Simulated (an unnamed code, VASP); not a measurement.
# Cross-check of NiPSe3 between VASP and the unnamed code, part 2 of 2

Wanted: the spread between two codes on one cell, functional and k mesh. The cell is taken from a series of VASP runs on this material, whose earlier steps may have relaxed, scaled or displaced it; both programs get it as it stands.

VASP 6.6.1 and the unnamed code.

So far. Step 2 (VASP: single point, PBE, DFT+U): The run ends at a pressure of 2.56 GPa, with forces up to 0.82 eV/Å.

## Step 3: unnamed code: single point, PBE, DFT+U

Level of this step: the unnamed code beside VASP: Kohn-Sham DFT, plane waves, PBE, DFT+U (unnamed code).

The unnamed code runs on its default PAW (the set named soft_2) files.

The same cell, functional, mesh and smearing now go to the unnamed code, which takes its cutoff from its data sets.

input.yaml

```yaml
crystal:
  lattice:
    - [3.080181, -5.338396, 0.0]
    - [6.160362, 10.676792, 0.0]
    - [-2.047523, 0.0, 6.623039]
  atoms:
    - { symbol: Ni, position: [0.333351, 0.3333245, 0.0], spin: 2.0 }
    - { symbol: Ni, position: [0.333351, 0.8333245, 0.0], spin: -2.0 }
    - { symbol: Ni, position: [0.666649, 0.1666755, 0.0], spin: 2.0 }
    - { symbol: Ni, position: [0.666649, 0.6666755, 0.0], spin: -2.0 }
    - { symbol: P, position: [0.943587, 0.4717935, 0.830796] }
    - { symbol: P, position: [0.943587, 0.9717935, 0.830796] }
    - { symbol: P, position: [0.056413, 0.0282065, 0.169204] }
    - { symbol: P, position: [0.056413, 0.5282065, 0.169204] }
    - { symbol: Se, position: [0.28155, 0.140775, 0.768851] }
    - { symbol: Se, position: [0.28155, 0.640775, 0.768851] }
    - { symbol: Se, position: [0.71845, 0.359225, 0.231149] }
    - { symbol: Se, position: [0.71845, 0.859225, 0.231149] }
    - { symbol: Se, position: [0.922756, 0.282227, 0.768952] }
    - { symbol: Se, position: [0.922756, 0.782227, 0.768952] }
    - { symbol: Se, position: [0.564454, 0.461378, 0.768952] }
    - { symbol: Se, position: [0.564454, 0.961378, 0.768952] }
    - { symbol: Se, position: [0.077244, 0.217773, 0.231048] }
    - { symbol: Se, position: [0.077244, 0.717773, 0.231048] }
    - { symbol: Se, position: [0.435546, 0.038622, 0.231048] }
    - { symbol: Se, position: [0.435546, 0.538622, 0.231048] }
hamiltonian:
  xc: pbe
  pseudopotentials: { kind: paw }
  hubbard: { sites: [{ species: Ni, l: d, u_eff: 6.0 }] }
magnetization:
  spin_polarized: true
kpoints:
  mp_grid: { grid: [6, 3, 4] }
scf:
  occupations: { method: fermi_dirac, width: 0.1 }
  n_extra_bands: 15
output:
  forces: true
  stress: true
  eigenvalues: true
  write_density: true
  write_potential: true
  elf: true
  volumetric_format: npy
```

The run is started by

```console
dft run input.yaml --threads 8 --pin off --max-ram 18432MiB --backend cpu --events-out ev --progress --plain --runs-dir out
```

Numbers of over 12 decimals in the logs are rounded to 6 here.

What it wrote:

```text
Ni: projections on atomic orbitals take those of the free atom [Ne] 3s2 3p6 3d8 4s2, of charge +0.00 (hamiltonian.pseudopotentials.projection_atoms); the dataset's partial waves leave at most 1.6e-6 of an orbital's norm unspanned inside its sphere
P: projections on atomic orbitals take those of the free atom [Ne] 3s2 3p3, of charge +0.00 (hamiltonian.pseudopotentials.projection_atoms); the dataset's partial waves leave at most 1.0e-7 of an orbital's norm unspanned inside its sphere
Se: projections on atomic orbitals take those of the free atom [Ar] 3d10 4s2 4p4, of charge +0.00 (hamiltonian.pseudopotentials.projection_atoms); the dataset's partial waves leave at most 2.3e-6 of an orbital's norm unspanned inside its sphere
scf.n_extra_bands = 15 over 142 filled bands (N_el = 284.0): the run solves 157 bands
Engine: dft, aarch64-unknown-linux-gnu
Pseudopotentials: kind: paw
Pseudopotential: Ni, paw, valence charge 18, recommended cutoff 420 eV (normal), Ni.paw
Pseudopotential: P, paw, valence charge 5, recommended cutoff 420 eV (normal), P.paw
Pseudopotential: Se, paw, valence charge 16, recommended cutoff 420 eV (normal), Se.paw
Functional definition: PBE
  parameter kappa = 0.804
  parameter beta = 0.066725
  exchange = pbe_x(kappa = kappa, mu = beta*pi^2/3)
  correlation = pbe_c(beta = beta)
Crystal: 20 atoms, lattice volume = 435.617 Å³
Basis set: ecut = 420 eV, 8547 PW (Γ), exchange–correlation on 90×180×96 points (8 copies of the dense FFT grid, shifted against one another)
Bands: 157, of which v1, the nominal top of the filled ones, is band 142 counted from 1 (141 counted from 0)
Symmetry: 2 space group operations
Space group: P-1 (ITA 2), of the structure as read, at distance tolerance 7.6e-5 Å
Magnetic group: BNS 2.7 (UNI 7), of the structure as read, at distance tolerance 7.6e-5 Å
k-points: 38 of 72
Non-local potential: Ni, projectors of the file, l = 0: 3, l = 1: 2, l = 2: 3, l = 3: 1
Non-local potential: P, projectors of the file, l = 0: 2, l = 1: 2, l = 2: 2
Non-local potential: Se, projectors of the file, l = 0: 2, l = 1: 2, l = 2: 3, l = 3: 1
PAW form: soft (Blöchl's): semilocal exchange-correlation on the pseudo side does not see the compensation charge
PAW one-centre angular grid: Ni, 590 points (default); XC on 64 Gauss nodes
PAW one-centre angular grid: P, 110 points (default); XC on 64 Gauss nodes
PAW one-centre angular grid: Se, 590 points (default); XC on 64 Gauss nodes
Initial density: superposition of atomic densities (chi_scale 0.1, normalization cell, long waves kept (reshape's long-wave potential 0.11 eV rms))
Starting moments: Σ|m| = 8 μB on 4 of 20 sites
Starting magnetic order: antiferromagnet; a translation exchanges its spin sublattices: spin-degenerate at every k-point
Initial wavefunctions: pseudopotential atomic-orbital guess
Functional: x = pbe(κ = 0.804, μ = 0.219515), c = pbe(β = 0.066725)
SCF iter   1: F=—  HF=-92029.850610 eV  |F-HF|=—  |Δ(HF+E_count)|=         —  Δρ=1.27e-1 (↑1.27e-1 ↓1.27e-1)  dr2=1.89e2  dr2_m=2.54e1  M=0.000 μB ∫|m|=1.663 μB  β_m=0.30  ethr=3.10e-3  ⟨swp⟩=6.3  Hψ=22510  notcnv=0  defer=9
preconditioner: auto → Kerker (q_TF=auto, 2.541 Å⁻¹)  [metal: Δε(μ)=0.002 eV  Ē_g=9.131 eV  σ=0.100 eV  W_gap=0.00  n_scr=120 (ndim 8)  ℏωp=20.4 eV  f_vac=0.099  D(μ)=15.53/eV (n_scr^D=120)]
spin=Collinear: Kerker preconditioning applied to the charge; magnetization (m = ρ↑ − ρ↓) channel mixes plain (no charge-response kernel on spin).
SCF iter   2: F=—  HF=-92008.528722 eV  |F-HF|=—  |Δ(HF+E_count)|=    2.13e1  Δρ=3.94e-2 (↑3.94e-2 ↓3.94e-2)  dr2=2.78e1  dr2_m=4.14e0  M=0.000 μB ∫|m|=4.615 μB  β_m=0.30  ethr=3.10e-3  ⟨swp⟩=3.1  Hψ=15313  notcnv=0  defer=101
SCF iter   3: F=—  HF=-92005.470978 eV  |F-HF|=—  |Δ(HF+E_count)|=    3.06e0  Δρ=2.43e-2 (↑2.43e-2 ↓2.43e-2)  dr2=1.32e1  dr2_m=1.34e0  M=0.000 μB ∫|m|=5.114 μB  β_m=0.30  ethr=3.10e-3  ⟨swp⟩=2.4  Hψ=7617  notcnv=0  defer=62
SCF iter   4: F=—  HF=-92003.539947 eV  |F-HF|=—  |Δ(HF+E_count)|=    1.93e0  Δρ=2.09e-2 (↑2.09e-2 ↓2.09e-2)  dr2=4.55e0  dr2_m=5.15e-1  M=0.000 μB ∫|m|=6.334 μB  β_m=1.00  ethr=3.10e-3  ⟨swp⟩=4.1  Hψ=12105  notcnv=0  defer=63
SCF iter   5: F=—  HF=-92004.211202 eV  |F-HF|=—  |Δ(HF+E_count)|=   6.71e-1  Δρ=7.60e-3 (↑7.60e-3 ↓7.60e-3)  dr2=1.02e0  dr2_m=6.98e-3  M=0.000 μB ∫|m|=6.629 μB  β_m=1.00  ethr=1.60e-3  ⟨swp⟩=3.5  Hψ=7720  notcnv=0  defer=4
SCF iter   6: F=—  HF=-92004.555687 eV  |F-HF|=—  |Δ(HF+E_count)|=   3.44e-1  Δρ=1.41e-2 (↑1.41e-2 ↓1.41e-2)  dr2=2.46e0  dr2_m=1.11e-1  M=0.000 μB ∫|m|=6.431 μB  β_m=0.30  ethr=3.57e-4  ⟨swp⟩=2.8  Hψ=12096  notcnv=0  defer=4
SCF iter   7: F=—  HF=-92004.828571 eV  |F-HF|=—  |Δ(HF+E_count)|=   2.73e-1  Δρ=4.01e-3 (↑4.01e-3 ↓4.01e-3)  dr2=5.86e-2  dr2_m=5.16e-2  M=0.000 μB ∫|m|=6.786 μB  β_m=1.00  ethr=3.57e-4  ⟨swp⟩=2.0  Hψ=9042  notcnv=0  defer=25
SCF iter   8: F=—  HF=-92005.328038 eV  |F-HF|=—  |Δ(HF+E_count)|=   4.99e-1  Δρ=1.08e-2 (↑1.08e-2 ↓1.08e-2)  dr2=1.62e0  dr2_m=4.89e-2  M=0.000 μB ∫|m|=6.631 μB  β_m=0.30  ethr=2.06e-5  ⟨swp⟩=3.0  Hψ=13287  notcnv=0  defer=25
[...]
SCF iter  16: F=—  HF=-92005.951079 eV  |F-HF|=—  |Δ(HF+E_count)|=   4.24e-2  Δρ=3.01e-3 (↑3.01e-3 ↓3.01e-3)  dr2=1.25e-1  dr2_m=1.31e-2  M=0.000 μB ∫|m|=7.272 μB  β_m=0.33  ethr=7.65e-6  ⟨swp⟩=2.0  Hψ=12580  notcnv=0  defer=1
SCF iter  17: F=—  HF=-92005.947407 eV  |F-HF|=—  |Δ(HF+E_count)|=   3.67e-3  Δρ=1.05e-3 (↑1.05e-3 ↓1.05e-3)  dr2=1.16e-2  dr2_m=2.84e-3  M=0.000 μB ∫|m|=7.274 μB  β_m=0.65  ethr=7.65e-6  ⟨swp⟩=2.1  Hψ=12003  notcnv=0  defer=1
SCF iter  18: F=—  HF=-92005.945257 eV  |F-HF|=—  |Δ(HF+E_count)|=   2.15e-3  Δρ=3.57e-4 (↑3.57e-4 ↓3.57e-4)  dr2=1.20e-3  dr2_m=2.30e-4  M=0.000 μB ∫|m|=7.266 μB  β_m=0.83  ethr=4.10e-6  ⟨swp⟩=2.0  Hψ=11745  notcnv=0  defer=1
SCF iter  19: F=—  HF=-92005.945285 eV  |F-HF|=—  |Δ(HF+E_count)|=   2.81e-5  Δρ=1.13e-4 (↑1.13e-4 ↓1.13e-4)  dr2=4.20e-4  dr2_m=1.53e-5  M=0.000 μB ∫|m|=7.264 μB  β_m=0.91  ethr=4.24e-7  ⟨swp⟩=2.0  Hψ=7898  notcnv=0  defer=1
SCF iter  20: F=—  HF=-92005.945240 eV  |F-HF|=—  |Δ(HF+E_count)|=   4.55e-5  Δρ=9.76e-5 (↑9.76e-5 ↓9.76e-5)  dr2=1.85e-4  dr2_m=4.72e-6  M=0.000 μB ∫|m|=7.265 μB  β_m=0.96  ethr=1.48e-7  ⟨swp⟩=2.0  Hψ=11505  notcnv=0  defer=1
SCF iter  21: F=—  HF=-92005.945235 eV  |F-HF|=—  |Δ(HF+E_count)|=   4.59e-6  Δρ=2.96e-5 (↑2.96e-5 ↓2.96e-5)  dr2=3.06e-5  dr2_m=4.97e-7  M=0.000 μB ∫|m|=7.264 μB  β_m=0.82  ethr=6.53e-8  ⟨swp⟩=2.0  Hψ=10762  notcnv=0  defer=1
SCF iter  22: F=—  HF=-92005.945228 eV  |F-HF|=—  |Δ(HF+E_count)|=   6.88e-6  Δρ=1.88e-5 (↑1.88e-5 ↓1.88e-5)  dr2=5.88e-6  dr2_m=3.11e-7  M=0.000 μB ∫|m|=7.264 μB  β_m=0.91  ethr=1.08e-8  ⟨swp⟩=2.0  Hψ=10753  notcnv=0  defer=1
SCF iter  23: F=—  HF=-92005.945231 eV  |F-HF|=—  |Δ(HF+E_count)|=   2.40e-6  Δρ=6.76e-6 (↑6.76e-6 ↓6.76e-6)  dr2=3.84e-7  dr2_m=1.13e-7  M=0.000 μB ∫|m|=7.264 μB  β_m=0.95  ethr=2.07e-9  ⟨swp⟩=2.0  Hψ=8353  notcnv=0  defer=1
SCF iter  24: F=-92005.945231 eV  HF=-92005.945231 eV  |F-HF|=8.41e-9  |Δ(HF+E_count)|=   5.24e-7  Δρ=3.08e-6 (↑3.08e-6 ↓3.08e-6)  dr2=8.04e-8  dr2_m=1.85e-8  M=0.000 μB ∫|m|=7.264 μB  ethr=3.52e-11  ⟨swp⟩=11.5  Hψ=54736  notcnv=0
SCF 1 converged in 24 iterations: F = -92005.945231 eV  dr2 = 8.04e-8
  greatest PAW one-centre occupation: 1.002 electrons in one spin orbital (limit 2), on the Ni atom at site 3 (counted from 0), in its partial waves of l = 1
SCF converged after 24 iterations
Magnetization: 0.0000 μB (142.0000 up, 142.0000 down)
Absolute magnetization: 7.2418 μB (∫|ρ↑−ρ↓|, with the PAW one-centre terms)
Spin contamination: 3.8736 ħ² per cell (⟨S²⟩ above its minimum at these occupations)
Per-site moments (μB) at R_I (Å): [(1.365774, 1.031681), (-1.365774, 1.031681), (1.365774, 1.031681), (-1.365774, 1.031681), (9.232260075243939e-5, 0.924532), (-9.232260075248383e-5, 0.924532), (9.232260075222447e-5, 0.924532), (-9.232260075224222e-5, 0.924532), (0.053911, 0.926717), (-0.053911, 0.926717), (0.053911, 0.926717), (-0.053911, 0.926717), (0.055989, 0.926811), (-0.055989, 0.926811), (0.000451962, 0.926811), (-0.000451962, 0.926811), (0.055989, 0.926811), (-0.055989, 0.926811), (0.000451962, 0.926811), (-0.000451962, 0.926811)]
Free energy (F): -92005.945231 eV
Harris-Foulkes:  -92005.945231 eV  (|F-HF|=8.41e-9)
Internal energy: -92005.941836 eV  (E = F + TS)
E sigma→0 (E₀):  -92005.943534 eV
Entropy (-TS):   -0.003395 eV (-0.170 meV/atom)
Fermi energy:    8.743068 eV
--- Per-component energies (eV) ---
  E_band       = -6488.351043
  E_kinetic    = 2824.768733
  E_local      = -55026.057477  (includes V_loc(G=0)·N_el)
  E_nonlocal   = -4444.678433
  E_hartree    = 25814.292244
  E_xc         = -1832.161669
  E_vxc        = -1853.755226  (∫ρ·V_xc dr)
  E_hubbard    = 6.340251  (on-site DFT+U / exact-exchange correction)
  E_vhub       = -90.161120  (the Hubbard potential's part of the band-sum identity)
  E_paw        = -31746.391178  (= ΣΔE_a)
  E_vpaw       = 472.902813  (= ΣTr[D̂ρ^β])
  E_aug_tail   = -0.005327  (compensation charges beyond the density's cutoff)
  E_ewald      = -27602.048980
  E_smearing   = -0.003395  (= −TS)
  E_closure    = 0.000000  (closes the sum)
  Σ components = -92005.945231   (vs F -92005.945231, Δ=0.00e0)
--- Forces (eV/Å), atoms counted from 1 ---
  atom   1  Ni    -0.01361561     0.01290612     0.00030194
  atom   2  Ni    -0.01361561     0.01290612     0.00030194
  atom   3  Ni     0.01361561    -0.01290612    -0.00030194
  atom   4  Ni     0.01361561    -0.01290612    -0.00030194
  atom   5  P     -0.04264561     0.00317030     0.53825965
  atom   6  P     -0.04264561     0.00317030     0.53825965
  atom   7  P      0.04264561    -0.00317030    -0.53825965
  atom   8  P      0.04264561    -0.00317030    -0.53825965
  atom   9  Se    -0.52020742    -0.01043649    -0.71156645
  atom  10  Se    -0.52020742    -0.01043649    -0.71156645
  atom  11  Se     0.52020742     0.01043649     0.71156645
  atom  12  Se     0.52020742     0.01043649     0.71156645
  atom  13  Se     0.28282054     0.45007951    -0.68666088
  atom  14  Se     0.28282054     0.45007951    -0.68666088
  atom  15  Se     0.26980432    -0.44807917    -0.68720218
  atom  16  Se     0.26980432    -0.44807917    -0.68720218
  atom  17  Se    -0.28282054    -0.45007951     0.68666088
  atom  18  Se    -0.28282054    -0.45007951     0.68666088
  atom  19  Se    -0.26980432     0.44807917     0.68720218
  atom  20  Se    -0.26980432     0.44807917     0.68720218
  max |Σ_I F_I| component: 2.22e-16 eV/Å
--- Stress (GPa, compression-positive) ---
        2.409859       0.007473      -0.039132
        0.007458       2.339669       0.011529
       -0.039179       0.011571       4.997974
  P = ⅓ Tr σ = 3.2492 GPa (32.492 kbar)
--- Band table (eV; the first three rows and the last of 76) ---
  k-point 0 ↑: bands = [... 138 lower, 7.7775, 7.7914, 7.8814, 7.9603, 9.6302, 9.6624, 9.7425, 9.8713, ... 11 higher]
  k-point 1 ↑: bands = [... 138 lower, 7.7459, 7.7975, 7.8892, 8.0209, 9.6404, 9.7344, 9.7629, 9.8713, ... 11 higher]
  k-point 2 ↑: bands = [... 138 lower, 7.7145, 7.8558, 7.8973, 7.9164, 9.6508, 9.7474, 9.7960, 9.9050, ... 11 higher]
  k-point 37 ↓: bands = [... 138 lower, 7.6014, 7.7463, 7.8923, 8.0143, 9.4935, 9.5373, 9.7095, 9.7764, ... 11 higher]
Occupation matrices written to <dir>
```

Elapsed: 2.7 min, on 8 threads of Arm Neoverse N1, shared host; peak memory 5.9 GiB; 21 min of CPU time.

The run ends at a pressure of 3.25 GPa, with forces up to 0.88 eV/Å.

## Step 4: Comparison

Known differences besides the potentials themselves: U acts on the PAW sphere in VASP and on atomic orbitals in the unnamed code, so only states and trends compare; the data sets hold 284 valence electrons in the unnamed code (default PAW (the set named soft_2) files) and 132 in VASP; the cutoff is 420 eV in the unnamed code and 350 eV in VASP (PREC = Normal, projectors in real space); site moments are counted in spheres of each program's own size. Total energies have different zeros and are not compared.

The two programs side by side:

| quantity | unnamed code | VASP | difference |
| --- | --- | --- | --- |
| pressure (GPa) | 3.25 | 2.56 | +0.69 |
| gap on the k mesh (eV) | 1.180 | 1.266 | -0.086 |
| moment on Ni1 (μB) | 1.37 | 1.44 | -0.07 |
| moment on Ni2 (μB) | -1.37 | -1.44 | +0.07 |
| moment on Ni3 (μB) | 1.37 | 1.44 | -0.07 |
| moment on Ni4 (μB) | -1.37 | -1.44 | +0.07 |
| moment on Se18 (μB) | -0.06 | -0.07 | +0.01 |
| moment on Se17 (μB) | 0.06 | 0.07 | -0.01 |
| moment on Se14 (μB) | -0.06 | -0.07 | +0.01 |
| moment on Se13 (μB) | 0.06 | 0.07 | -0.01 |

Forces on 7 of the 20 atoms, those with the largest forces and the largest differences (eV/Å; atoms numbered as in POSCAR):

| atom | unnamed code x, y, z | VASP x, y, z |
| --- | --- | --- |
| Se9 | -0.520, -0.010, -0.712 | -0.471, -0.008, -0.674 |
| Se10 | -0.520, -0.010, -0.712 | -0.471, -0.008, -0.674 |
| Se11 | 0.520, 0.010, 0.712 | 0.471, 0.008, 0.674 |
| Se12 | 0.520, 0.010, 0.712 | 0.471, 0.008, 0.674 |
| Se13 | 0.283, 0.450, -0.687 | 0.245, 0.414, -0.652 |
| Se17 | -0.283, -0.450, 0.687 | -0.245, -0.414, 0.652 |
| Se18 | -0.283, -0.450, 0.687 | -0.245, -0.414, 0.652 |

The forces differ by 32 meV/Å r.m.s., which is 8.0 % of the r.m.s. force of 0.39 eV/Å (both taken over all components). A gap on the mesh is an upper bound, since the band edges may lie between its points.

## Step 5: Outcome

```json
{
  "r.m.s. force difference (single point, PBE, DFT+U)": "8.0 % of the r.m.s. force",
  "difference in pressure (single point, PBE, DFT+U)": "0.69 GPa",
  "difference in gap on the k mesh (single point, PBE, DFT+U)": "-0.086 eV"
}
```

The r.m.s. force difference is 8.0 % of the r.m.s. force (single point, PBE, DFT+U). How closely two codes agree says nothing of how well the functional describes the real material.

[Lines on the potential files, build, host, timing and source positions are cut from VASP's logs without a mark.]

[Logs are printed without paths, hosts, clocks, repeated set-up lines and the standing remarks that a program may print on its own settings, such as how far it seeks lower states.]

[Hosts, paths, dates, database ids (printed as entryN), source tags and the programs' standing remarks are cut or masked in the printed files.]
